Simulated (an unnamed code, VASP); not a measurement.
# ZrSe2 in two plane-wave programs

One calculation is typed for both programs; each brings its own data sets. How far apart do they land? The cell is taken from a series of runs on this material, whose earlier steps may have relaxed, scaled, displaced or heated it; both programs get it as it stands.

Calculated with the unnamed code; plane waves, with VASP 6.6.1 beside it; LDA.

### 1. The starting structure

The structure is trigonal, space group P-3m1 (No. 164). The conventional cell has a = 3.697 Å, b = 3.697 Å, c = 5.948 Å, α = 90.00°, β = 90.00°, γ = 120.00°. Nearest to Zr lie 6 Se at 2.66 Å. Nearest to Se lie 3 Zr at 2.66 Å. Farther neighbours and most contacts between anions are not listed.

### 2. VASP: relaxation of cell and atoms, LDA

The relaxed volume is the usual yardstick between codes: in a stiff, nearly cubic crystal its relative difference is about their pressure difference at one cell divided by the bulk modulus.

Lines of VASP's logs that name or quote its potential files are left out.

The input, INCAR:

```
SYSTEM = ZrSe2
PREC = Accurate
ENCUT = 500
EDIFF = 1E-07
NELM = 120
ISMEAR = 0
SIGMA = 0.1
LREAL = .FALSE.
ALGO = Normal
GGA = CA
NBANDS = 18
LASPH = .TRUE.
LORBIT = 11
LWAVE = .FALSE.
LCHARG = .FALSE.
ISIF = 3
IBRION = 2
NSW = 80
EDIFFG = -0.005
GGA_COMPAT = .FALSE.
NELMIN = 4
KPAR = 2
```

The input, POSCAR:

```
ZrSe2
1.0
    3.6967350000      0.0000000000      0.0000000000
   -1.8483680000      3.2014670000      0.0000000000
    0.0000000000      0.0000000000      5.9480240000
Zr Se
1 2
Direct
    0.0000000000      0.0000000000      0.0000000000
    0.6666668991      0.3333334375      0.7337456944
    0.3333333714      0.6666665625      0.2662543056
```

The input, KPOINTS:

```
Automatic mesh
0
Gamma
9 9 4
0 0 0
```

PAW data sets: Zr_sv and Se (LDA family, release 64).

Started as:

```console
$ mpirun -np 2 vasp_std
```

Numbers of over 12 decimals in the logs are rounded to 6 here.

The program printed:

```text
[banner, memory and clock lines left out]
running    2 mpi-ranks, on    1 nodes
 distrk:  each k-point on    1 cores,    2 groups
 distr:  one band on    1 cores,    1 groups

 POSCAR found type information on POSCAR ZrSe
 POSCAR found :  2 types and       3 ions
 LDA part: xc-table for (Slater(with rela. corr.)+CA(PZ))
 , standard interpolation
 POSCAR, INCAR and KPOINTS ok, starting setup
 FFT: planning ... GRIDC
 FFT: planning ... GRID_SOFT
 FFT: planning ... GRID
 WAVECAR not read
 entering main loop
       N       E                     dE             d eps       ncg     rms          rms(c)
DAV:   1     0.158747718877E+03    0.15875E+03   -0.11565E+04  1548   0.119E+03
DAV:   2    -0.139636088836E+02   -0.17271E+03   -0.16929E+03  1998   0.279E+02
DAV:   3    -0.229064855272E+02   -0.89429E+01   -0.88567E+01  2492   0.571E+01
DAV:   4    -0.231246115249E+02   -0.21813E+00   -0.21790E+00  2148   0.768E+00
DAV:   5    -0.231287952310E+02   -0.41837E-02   -0.41826E-02  2266   0.914E-01    0.145E+01
DAV:   6    -0.217557418569E+02    0.13731E+01   -0.51911E+00  1752   0.123E+01    0.597E+00
DAV:   7    -0.216692831749E+02    0.86459E-01   -0.48885E-01  1774   0.385E+00    0.293E+00
DAV:   8    -0.216570806655E+02    0.12203E-01   -0.10106E-01  2082   0.176E+00    0.502E-01
DAV:   9    -0.216559478883E+02    0.11328E-02   -0.13391E-02  1776   0.846E-01    0.236E-01
DAV:  10    -0.216559165301E+02    0.31358E-04   -0.20742E-03  2146   0.273E-01    0.101E-01
DAV:  11    -0.216558493577E+02    0.67172E-04   -0.30997E-04  1766   0.954E-02    0.256E-02
DAV:  12    -0.216558502024E+02   -0.84467E-06   -0.14227E-05  2292   0.270E-02    0.659E-03
DAV:  13    -0.216558499339E+02    0.26848E-06   -0.20293E-06  1810   0.826E-03    0.322E-03
DAV:  14    -0.216558499528E+02   -0.18883E-07   -0.19789E-07  1458   0.288E-03
   1 F= -.21655850E+02 E0= -.21654543E+02  d E =-.216558E+02
[...]
2 F= -.21655845E+02 E0= -.21654539E+02  d E =0.518612E-05
[...]
3 F= -.21655886E+02 E0= -.21654579E+02  d E =-.356566E-04
[...]
4 F= -.21655897E+02 E0= -.21654584E+02  d E =-.109147E-04
[...]
5 F= -.21655910E+02 E0= -.21654583E+02  d E =-.240893E-04
 curvature:  -2.82 expect dE=-0.249E-04 dE for cont linesearch -0.732E-07
 trial: gam= 0.61042 g(F)=  0.706E-07 g(S)=  0.875E-05 ort =-0.639E-06 (trialstep = 0.143E+01)
 search vector abs. value=  0.139E-04
 bond charge predicted
       N       E                     dE             d eps       ncg     rms          rms(c)
DAV:   1    -0.216559736589E+02   -0.63967E-04   -0.28869E-03  1554   0.391E-01    0.484E-02
DAV:   2    -0.216559300818E+02    0.43577E-04   -0.26769E-04  1708   0.115E-01    0.213E-02
DAV:   3    -0.216559204689E+02    0.96129E-05   -0.21657E-05  2068   0.243E-02    0.994E-03
DAV:   4    -0.216559183745E+02    0.20943E-05   -0.10252E-05  2290   0.199E-02    0.661E-03
DAV:   5    -0.216559185741E+02   -0.19961E-06   -0.51948E-07  1806   0.503E-03    0.320E-03
DAV:   6    -0.216559186369E+02   -0.62742E-07   -0.39520E-07  2080   0.335E-03
   6 F= -.21655919E+02 E0= -.21654591E+02  d E =-.893819E-05
 trial-energy change:   -0.000009  1 .order   -0.000009   -0.000012   -0.000006
 step:   2.9395(harm=  2.9395)  dis= 0.00109  next Energy=   -21.655922 (dE=-0.124E-04)
 reached required accuracy - stopping structural energy minimisation
```

OUTCAR, selected parts (step 2):

```text
ion  position               nearest neighbor table
   1  0.000  0.000  0.000-   2 2.66   3 2.66   3 2.66   2 2.66   3 2.66   2 2.66
   2  0.667  0.333  0.734-   1 2.66   1 2.66   1 2.66
   3  0.333  0.667  0.266-   1 2.66   1 2.66   1 2.66

  LATTYP: Found a hexagonal cell.
 ALAT       =     3.6967350000
 C/A-ratio  =     1.6089938824

 Subroutine GETGRP returns: Found 12 space group operations
 (whereof 12 operations were pure point group operations)

The static configuration has the point symmetry D_3d.

 Found     43 irreducible k-points:

   k-points           NKPTS =     43   k-points in BZ     NKDIM =     43   number of bands    NBANDS=     18

   dimension x,y,z NGX =    28 NGY =   28 NGZ =   48
   dimension x,y,z NGXF=    56 NGYF=   56 NGZF=   96

   ENCUT  =  500.0 eV  36.75 Ry    6.06 a.u.   6.74  6.74 10.84*2*pi/ulx,y,z

   NELECT =      24.0000    total number of electrons

 k-points in reciprocal lattice and weights: Automatic mesh
   0.00000000  0.00000000  0.00000000       0.003
   0.11111111  0.00000000  0.00000000       0.019
   0.22222222  0.00000000  0.00000000       0.019
   0.33333333 -0.00000000  0.00000000       0.019
   0.44444444  0.00000000  0.00000000       0.019
   0.11111111  0.11111111  0.00000000       0.019
   0.22222222  0.11111111  0.00000000       0.037
   0.33333333  0.11111111  0.00000000       0.037
   0.44444444  0.11111111  0.00000000       0.019
[...]
0.33333333  0.22222222  0.50000000       0.037
   0.33333333  0.33333333  0.50000000       0.006

 average (electrostatic) potential at core
       1 -78.6852       2 -58.6598       3 -58.6598

 E-fermi :   5.3107

 k-point     1 :       0.0000    0.0000    0.0000
  band No.  band energies     occupation
    ...
      7      -0.0330      2.00000
      8       2.5166      2.00000
      9       2.5166      2.00000
     10       5.2859      1.27380
     11       5.2859      1.27378
     12       5.4171      0.13243
     13       6.2488      0.00000
     14       6.2488      0.00000
     15       6.5065      0.00000
     16       9.3828      0.00000
    ...

 k-point     2 :       0.1111    0.0000    0.0000
  band No.  band energies     occupation
    ...
      8       2.3284      2.00000
      9       2.5832      2.00000
     10       4.2211      2.00000
     11       4.7992      2.00000
     12       5.2751      1.38525
     13       6.2497      0.00000
     14       6.7168      0.00000
     15       6.7809      0.00000
     16       9.1257      0.00000
     17       9.4075      0.00000
    ...

 k-point     3 :       0.2222    0.0000    0.0000
  band No.  band energies     occupation
    ...
      8       1.9896      2.00000
      9       2.6600      2.00000
     10       2.7170      2.00000
     11       4.1922      2.00000
     12       4.6111      2.00000
     13       5.9663      0.00000
     14       7.2406      0.00000
     15       7.2636      0.00000
     16       9.5580      0.00000
     17       9.6693      0.00000
    ...

  Total        0.0097985      0.0097985     -0.0063085     -0.0000000      0.0000000      0.0000000
  in kB        0.2232078      0.2232079     -0.1437060     -0.0000000      0.0000000      0.0000000
  external PRESSURE =       0.1009032 kB  Pullay stress =       0.0000000 kB

  energy-cutoff  :      500.00
  volume of cell :       70.33
      direct lattice vectors                 reciprocal lattice vectors
     3.695654722  0.000000000  0.000000000     0.270588049  0.156224097 -0.000000000
    -1.847827861  3.200531451 -0.000000000    -0.000000000  0.312448109  0.000000000
     0.000000000 -0.000000000  5.946313140    -0.000000000  0.000000000  0.168171433

 POSITION                                       TOTAL-FORCE (eV/Angst)
 -----------------------------------------------------------------------------------
     -1.84783      3.20053     -0.00000        -0.000000     -0.000000     -0.000000
      1.84783      1.06684      4.35999        -0.000000     -0.000000     -0.002165
      0.00000      2.13369      1.58632         0.000000      0.000000      0.002165
 -----------------------------------------------------------------------------------
    total drift:                               -0.000367     -0.000000     -0.000000

  FREE ENERGIE OF THE ION-ELECTRON SYSTEM (eV)
  ---------------------------------------------------
  free  energy   TOTEN  =       -21.6559186369 eV

  energy  without entropy=      -21.6532626657  energy(sigma->0) =      -21.65459065

 reached required accuracy - stopping structural energy minimisation

 total charge
# of ion       s       p       d       tot
------------------------------------------
    1        2.176   6.013   1.546   9.734
    2        1.469   2.398   0.034   3.901
    3        1.469   2.398   0.034   3.901
--------------------------------------------------
tot          5.114  10.810   1.613  17.536

[... 3 further parts left out ...]
```

### 3. The unnamed code: relaxation of cell and atoms, LDA

The unnamed code runs on its default PAW (the set named soft_2) files.

The same cell, functional (in two slightly different forms), mesh and smearing now go to the unnamed code.

The input, input.yaml:

```yaml
crystal:
  lattice:
    - [3.6967353431, 0.0, 0.0]
    - [-1.8483676715, 3.2014667182, 0.0]
    - [0.0, 0.0, 5.9480242885]
  atoms:
    - { symbol: Zr, position: [0.0, 0.0, 0.0] }
    - { symbol: Se, position: [0.6666666667, 0.3333333333, 0.7337457365] }
    - { symbol: Se, position: [0.3333333333, 0.6666666667, 0.2662542635] }
kpoints:
  mp_grid: { grid: [9, 9, 4] }
hamiltonian:
  xc: lda
scf:
  occupations: { method: gaussian, width: 0.1 }
output:
  forces: true
  stress: true
  eigenvalues: true
  write_density: true
  write_potential: true
  elf: true
  volumetric_format: npy
basis:
  ecutwfc: 260.0
relax:
  adjacent_minimum: "off"
  f_tol: 0.005
  max_steps: 80
  cell: { stress_tol: 0.05 }
```

Started as:

```console
$ dft run input.yaml --threads 8 --pin off --max-ram 14336MiB --backend cpu --events-out ev --progress --plain --runs-dir out
```

The program printed:

```text
Warning: basis.ecutwfc = 260 eV is below the records' recommended 420 eV, and the density's cutoff is lower with it unless basis.ecutrho_ratio is high enough to keep the records' density cutoff: compare with a run at a higher cutoff
Engine: dft, aarch64-unknown-linux-gnu
Pseudopotentials: kind: paw
Pseudopotential: Zr, paw, valence charge 12, recommended cutoff 420 eV (normal), Zr.paw
Pseudopotential: Se, paw, valence charge 16, recommended cutoff 420 eV (normal), Se.paw
Functional definition: SPW92
  exchange = slater_x
  correlation = pw_c
Crystal: 3 atoms, lattice volume = 70.395 Å³
Basis set: ecut = 260 eV, 687 PW (Γ)
Bands: 27, of which v1, the nominal top of the filled ones, is band 22 counted from 1 (21 counted from 0)
Symmetry: 12 space group operations
Space group: P-3m1 (ITA 164), of the structure as read, at distance tolerance 4.1e-5 Å
k-points: 43 of 324
Non-local potential: Zr, projectors of the file, l = 0: 3, l = 1: 2, l = 2: 2, l = 3: 2
Non-local potential: Se, projectors of the file, l = 0: 2, l = 1: 2, l = 2: 3, l = 3: 1
PAW form: soft (Blöchl's): semilocal exchange-correlation on the pseudo side does not see the compensation charge
PAW frozen core: Zr, regenerated for the run's functional, and the local potential with it (the file was generated under x = pbe(κ = 0.804, μ = 0.219515), c = pbe(β = 0.066725))
PAW frozen core: Se, regenerated for the run's functional, and the local potential with it (the file was generated under x = pbe(κ = 0.804, μ = 0.219515), c = pbe(β = 0.066725))
PAW one-centre angular grid: Zr, 590 points (default); XC on 64 Gauss nodes
PAW one-centre angular grid: Se, 590 points (default); XC on 64 Gauss nodes
Initial density: superposition of atomic densities (neutral atoms: chi_scale 0, normalization atom), corrected by the library's trained network
Initial wavefunctions: pseudopotential atomic-orbital guess
Functional: x = slater, c = lda
SCF iter   1: F=—  HF=-14847.485450 eV  |F-HF|=—  |Δ(HF+E_count)|=         —  Δρ=4.59e-3  dr2=7.33e-3  ethr=1.77e-3  ⟨swp⟩=4.7  Hψ=4162  notcnv=0
preconditioner: auto → LDOS  [metal: Δε(μ)=0.052 eV  Ē_g=8.161 eV  σ=0.100 eV  W_gap=0.28  n_scr=22 (ndim 8)  ℏωp=17.7 eV  f_vac=0.028  D(μ)=0.49/eV (n_scr^D=2)  β→1.0]
SCF iter   2: F=—  HF=-14847.451828 eV  |F-HF|=—  |Δ(HF+E_count)|=   3.36e-2  Δρ=3.20e-3  dr2=8.43e-3  ethr=1.67e-5  ⟨swp⟩=2.0  Hψ=2637  notcnv=0  defer=34
SCF iter   3: F=—  HF=-14847.433176 eV  |F-HF|=—  |Δ(HF+E_count)|=   1.87e-2  Δρ=1.24e-3  dr2=1.71e-3  ethr=1.67e-5  ⟨swp⟩=2.0  Hψ=2031  notcnv=0  defer=34
SCF iter   4: F=—  HF=-14847.432473 eV  |F-HF|=—  |Δ(HF+E_count)|=   7.03e-4  Δρ=2.82e-4  dr2=1.54e-4  ethr=3.88e-6  ⟨swp⟩=3.0  Hψ=2023  notcnv=0  defer=34
SCF iter   5: F=—  HF=-14847.432444 eV  |F-HF|=—  |Δ(HF+E_count)|=   2.83e-5  Δρ=1.19e-4  dr2=3.30e-5  ethr=3.50e-7  ⟨swp⟩=2.0  Hψ=1381  notcnv=0  defer=34
SCF iter   6: F=—  HF=-14847.432439 eV  |F-HF|=—  |Δ(HF+E_count)|=   5.04e-6  Δρ=3.03e-5  dr2=9.67e-7  ethr=7.49e-8  ⟨swp⟩=2.0  Hψ=1384  notcnv=0  defer=33
SCF iter   7: F=-14847.432439 eV  HF=-14847.432439 eV  |F-HF|=1.85e-8  |Δ(HF+E_count)|=   1.73e-7  Δρ=5.86e-6  dr2=2.78e-8  ethr=2.27e-10  ⟨swp⟩=8.3  Hψ=7059  notcnv=0
SCF 1 converged in 7 iterations: F = -14847.432439 eV  dr2 = 2.78e-8
  greatest PAW one-centre occupation: 1.006 electrons in one spin orbital (limit 2), on the Zr atom at site 0 (counted from 0), in its partial waves of l = 0
relax step   1: F+E_penalty+E_count = -14847.43243912 eV  Δ(F+E_penalty+E_count) = +0.000e0 eV  max|allowed force component| = 1.037e-2 eV/Å  Δτ_max = 0.0000 Å  P = -0.099 GPa  Ω = 70.395 Å³  (7 SCF iters, dr2 threshold 1.00e-7 eV, accepted)
[...]
relax step   3: F+E_penalty+E_count = -14847.43423222 eV  Δ(F+E_penalty+E_count) = -1.793e-3 eV  max|allowed force component| = 2.123e-3 eV/Å  Δτ_max = 0.0006 Å  P = -0.009 GPa  Ω = 70.369 Å³  energy of the carried Pulay correction = +1.775e-3 eV  (7 SCF iters, accepted)
[...]
relax step   4: F+E_penalty+E_count = -14847.43288250 eV  Δ(F+E_penalty+E_count) = +1.350e-3 eV  max|allowed force component| = 1.907e-3 eV/Å  Δτ_max = 0.0000 Å  P = -0.039 GPa  Ω = 70.369 Å³  stress off target by 6.68e-2 GPa  SCF on the basis re-selected at this cell (its energy is not comparable with the rows above)  (6 SCF iters)
[...]
relax step   5: F+E_penalty+E_count = -14847.43588354 eV  Δ(F+E_penalty+E_count) = -3.001e-3 eV  max|allowed force component| = 1.770e-3 eV/Å  Δτ_max = 0.0008 Å  P = -0.004 GPa  Ω = 70.326 Å³  energy of the carried Pulay correction = +2.990e-3 eV  (5 SCF iters, dr2 threshold 1.11e-8 eV, accepted)
[...]
relax step   6: F+E_penalty+E_count = -14847.43428185 eV  Δ(F+E_penalty+E_count) = +1.602e-3 eV  max|allowed force component| = 1.879e-3 eV/Å  Δτ_max = 0.0000 Å  P = -0.028 GPa  Ω = 70.326 Å³  stress off target by 3.83e-2 GPa  SCF on the basis re-selected at this cell (its energy is not comparable with the rows above)  (5 SCF iters)
basis re-selected at this cell: Δ(F+E_penalty+E_count) = +1.602e-3 eV, ΔP = -0.024 GPa vs the last step (what re-selecting the basis moved, of the pressure what is left beyond the Pulay correction that the steps carried, after the strain that the cell walked since its last selection, with what the two solves' SCF thresholds leave and, on support functions, any second-order correction that the steps lacked; it is no m [...]
SCF converged after 5 iterations
Free energy (F): -14847.434282 eV
Harris-Foulkes:  -14847.434282 eV  (|F-HF|=2.36e-11)
Internal energy: -14847.431729 eV  (E = F + TS)
E sigma→0 (E₀):  -14847.433005 eV
Entropy (-TS):   -0.002553 eV (-0.851 meV/atom)
Fermi energy:    9.974048 eV
--- Per-component energies (eV) ---
  E_band       = -866.063699
  E_kinetic    = 574.023544
  E_local      = -5515.977609  (includes V_loc(G=0)·N_el)
  E_nonlocal   = -1082.940409
  E_hartree    = 2616.152528
  E_xc         = -369.671108
  E_vxc        = -390.131705  (∫ρ·V_xc dr)
  E_paw        = -6514.831801  (= ΣΔE_a)
  E_vpaw       = 316.673354  (= ΣTr[D̂ρ^β])
  E_aug_tail   = -0.015875  (compensation charges beyond the density's cutoff)
  E_ewald      = -4558.976123
  E_core_change = 4.805125  (= ΣΔE_core)
  E_smearing   = -0.002553  (= −TS)
  E_closure    = -0.000000  (closes the sum)
  Σ components = -14847.434282   (vs F -14847.434282, Δ=0.00e0)
--- Forces (eV/Å), atoms counted from 1 ---
  atom   1  Zr    -0.00000000    -0.00000000     0.00000000
  atom   2  Se    -0.00000000     0.00000000     0.00187851
  atom   3  Se    -0.00000000    -0.00000000    -0.00187851
  max |Σ_I F_I| component: 1.39e-17 eV/Å
--- Stress (GPa, compression-positive) ---
       -0.038301       0.000000       0.000000
        0.000000      -0.038301       0.000000
        0.000000       0.000000      -0.008107
  P = ⅓ Tr σ = -0.0282 GPa (-0.282 kbar)
--- Band table (eV; the first three rows and the last of 43) ---
  k-point 0: bands = [... 18 lower, 7.1636, 9.9388, 9.9388, 10.0698, 10.9069, 10.9069, 11.1777, 14.0675, ... 1 higher]
  k-point 1: bands = [... 18 lower, 7.2090, 8.7181, 9.7827, 9.7827, 10.8892, 10.8892, 11.6261, 14.3872, ... 1 higher]
  k-point 2: bands = [... 18 lower, 7.2577, 7.2702, 9.6340, 9.6340, 10.8695, 10.8695, 11.7504, 14.7282, ... 1 higher]
  k-point 42: bands = [... 18 lower, 6.4204, 7.0712, 7.7454, 7.7454, 11.7794, 11.9188, 11.9188, 15.1563, ... 1 higher]
--- Relaxed structure (4 steps of the walk, 3 accepted, 2 SCFs on fresh bases) ---
  F+E_penalty+E_count = -14847.43428185 eV   max|allowed force component| = 1.879e-3 eV/Å   (the final SCF, on the basis selected at the relaxed cell)
  cell:  # Å, volume = 70.3259 Å³
    - [3.695758, -2.8859787504339856e-11, 0]
    - [-1.847879, 3.200621, 0]
    - [0, 0, 5.945354]
  atoms:
    - { symbol: Zr, position: [0, 0, 0] }
    - { symbol: Se, position: [0.666667, 0.333333, 0.733701] }
    - { symbol: Se, position: [0.333333, 0.666667, 0.266299] }
```

The job ended after 3.2 s (8 threads of Arm Neoverse V2, shared host; peak memory 0.39 GiB).

In the SCF lines HF is the Harris–Foulkes energy and dr2 the Hartree energy of the density residual, in eV; the loop may stop once dr2 is under the threshold and the program's other checks hold. Hψ counts applications of the Hamiltonian.

### 4. Side by side

Known differences besides the potentials themselves: the two LDA forms differ slightly; the data sets hold 44 valence electrons in the unnamed code (on its default PAW (the set named soft_2) files) and 24 in VASP; the cutoff is 260 eV in the unnamed code and 500 eV in VASP; VASP's log shows a relativistic correction to its local exchange, the unnamed code's none; the unnamed code adds a Pulay correction to the stress that steers its cell, VASP none; the unnamed code's log warns that its cutoff lies below the recommended one. Total energies have different zeros and are not compared.

Both answers:

```csv
quantity,unnamed code,VASP,difference
volume (Å³),70.33,70.33,-0.01 %
"edge a after relaxation, in the typed setting (Å)",3.696,3.696,+0.00 %
"edge c after relaxation, in the typed setting (Å)",5.945,5.946,-0.02 %
```

### 5. Summary of results

```
difference in edge c after relaxation, in the typed setting (relaxation of cell and atoms, LDA) : -0.015 %
```

What this shows: The difference in edge c after relaxation, in the typed setting is -0.015 % (relaxation of cell and atoms, LDA), within the 1.2 % picked in this series as the mark of a large difference, as far as the stopping tolerances let one tell. The data sets hold unlike numbers of valence electrons (44 in the unnamed code and 24 in VASP), so part of the differences may come from the potentials. How closely two codes agree says nothing of how well the functional describes the real material.

[Lines on the potential files, build, host, timing and source positions are cut from VASP's logs without a mark.]

[Logs are printed without paths, hosts, clocks, repeated set-up lines and the standing remarks that a program may print on its own settings, such as how far it seeks lower states.]

[Hosts, paths, dates, database ids (printed as entryN), source tags and the programs' standing remarks are cut or masked in the printed files.]

[VASP runs that did not converge can be left out without a line of their own.]
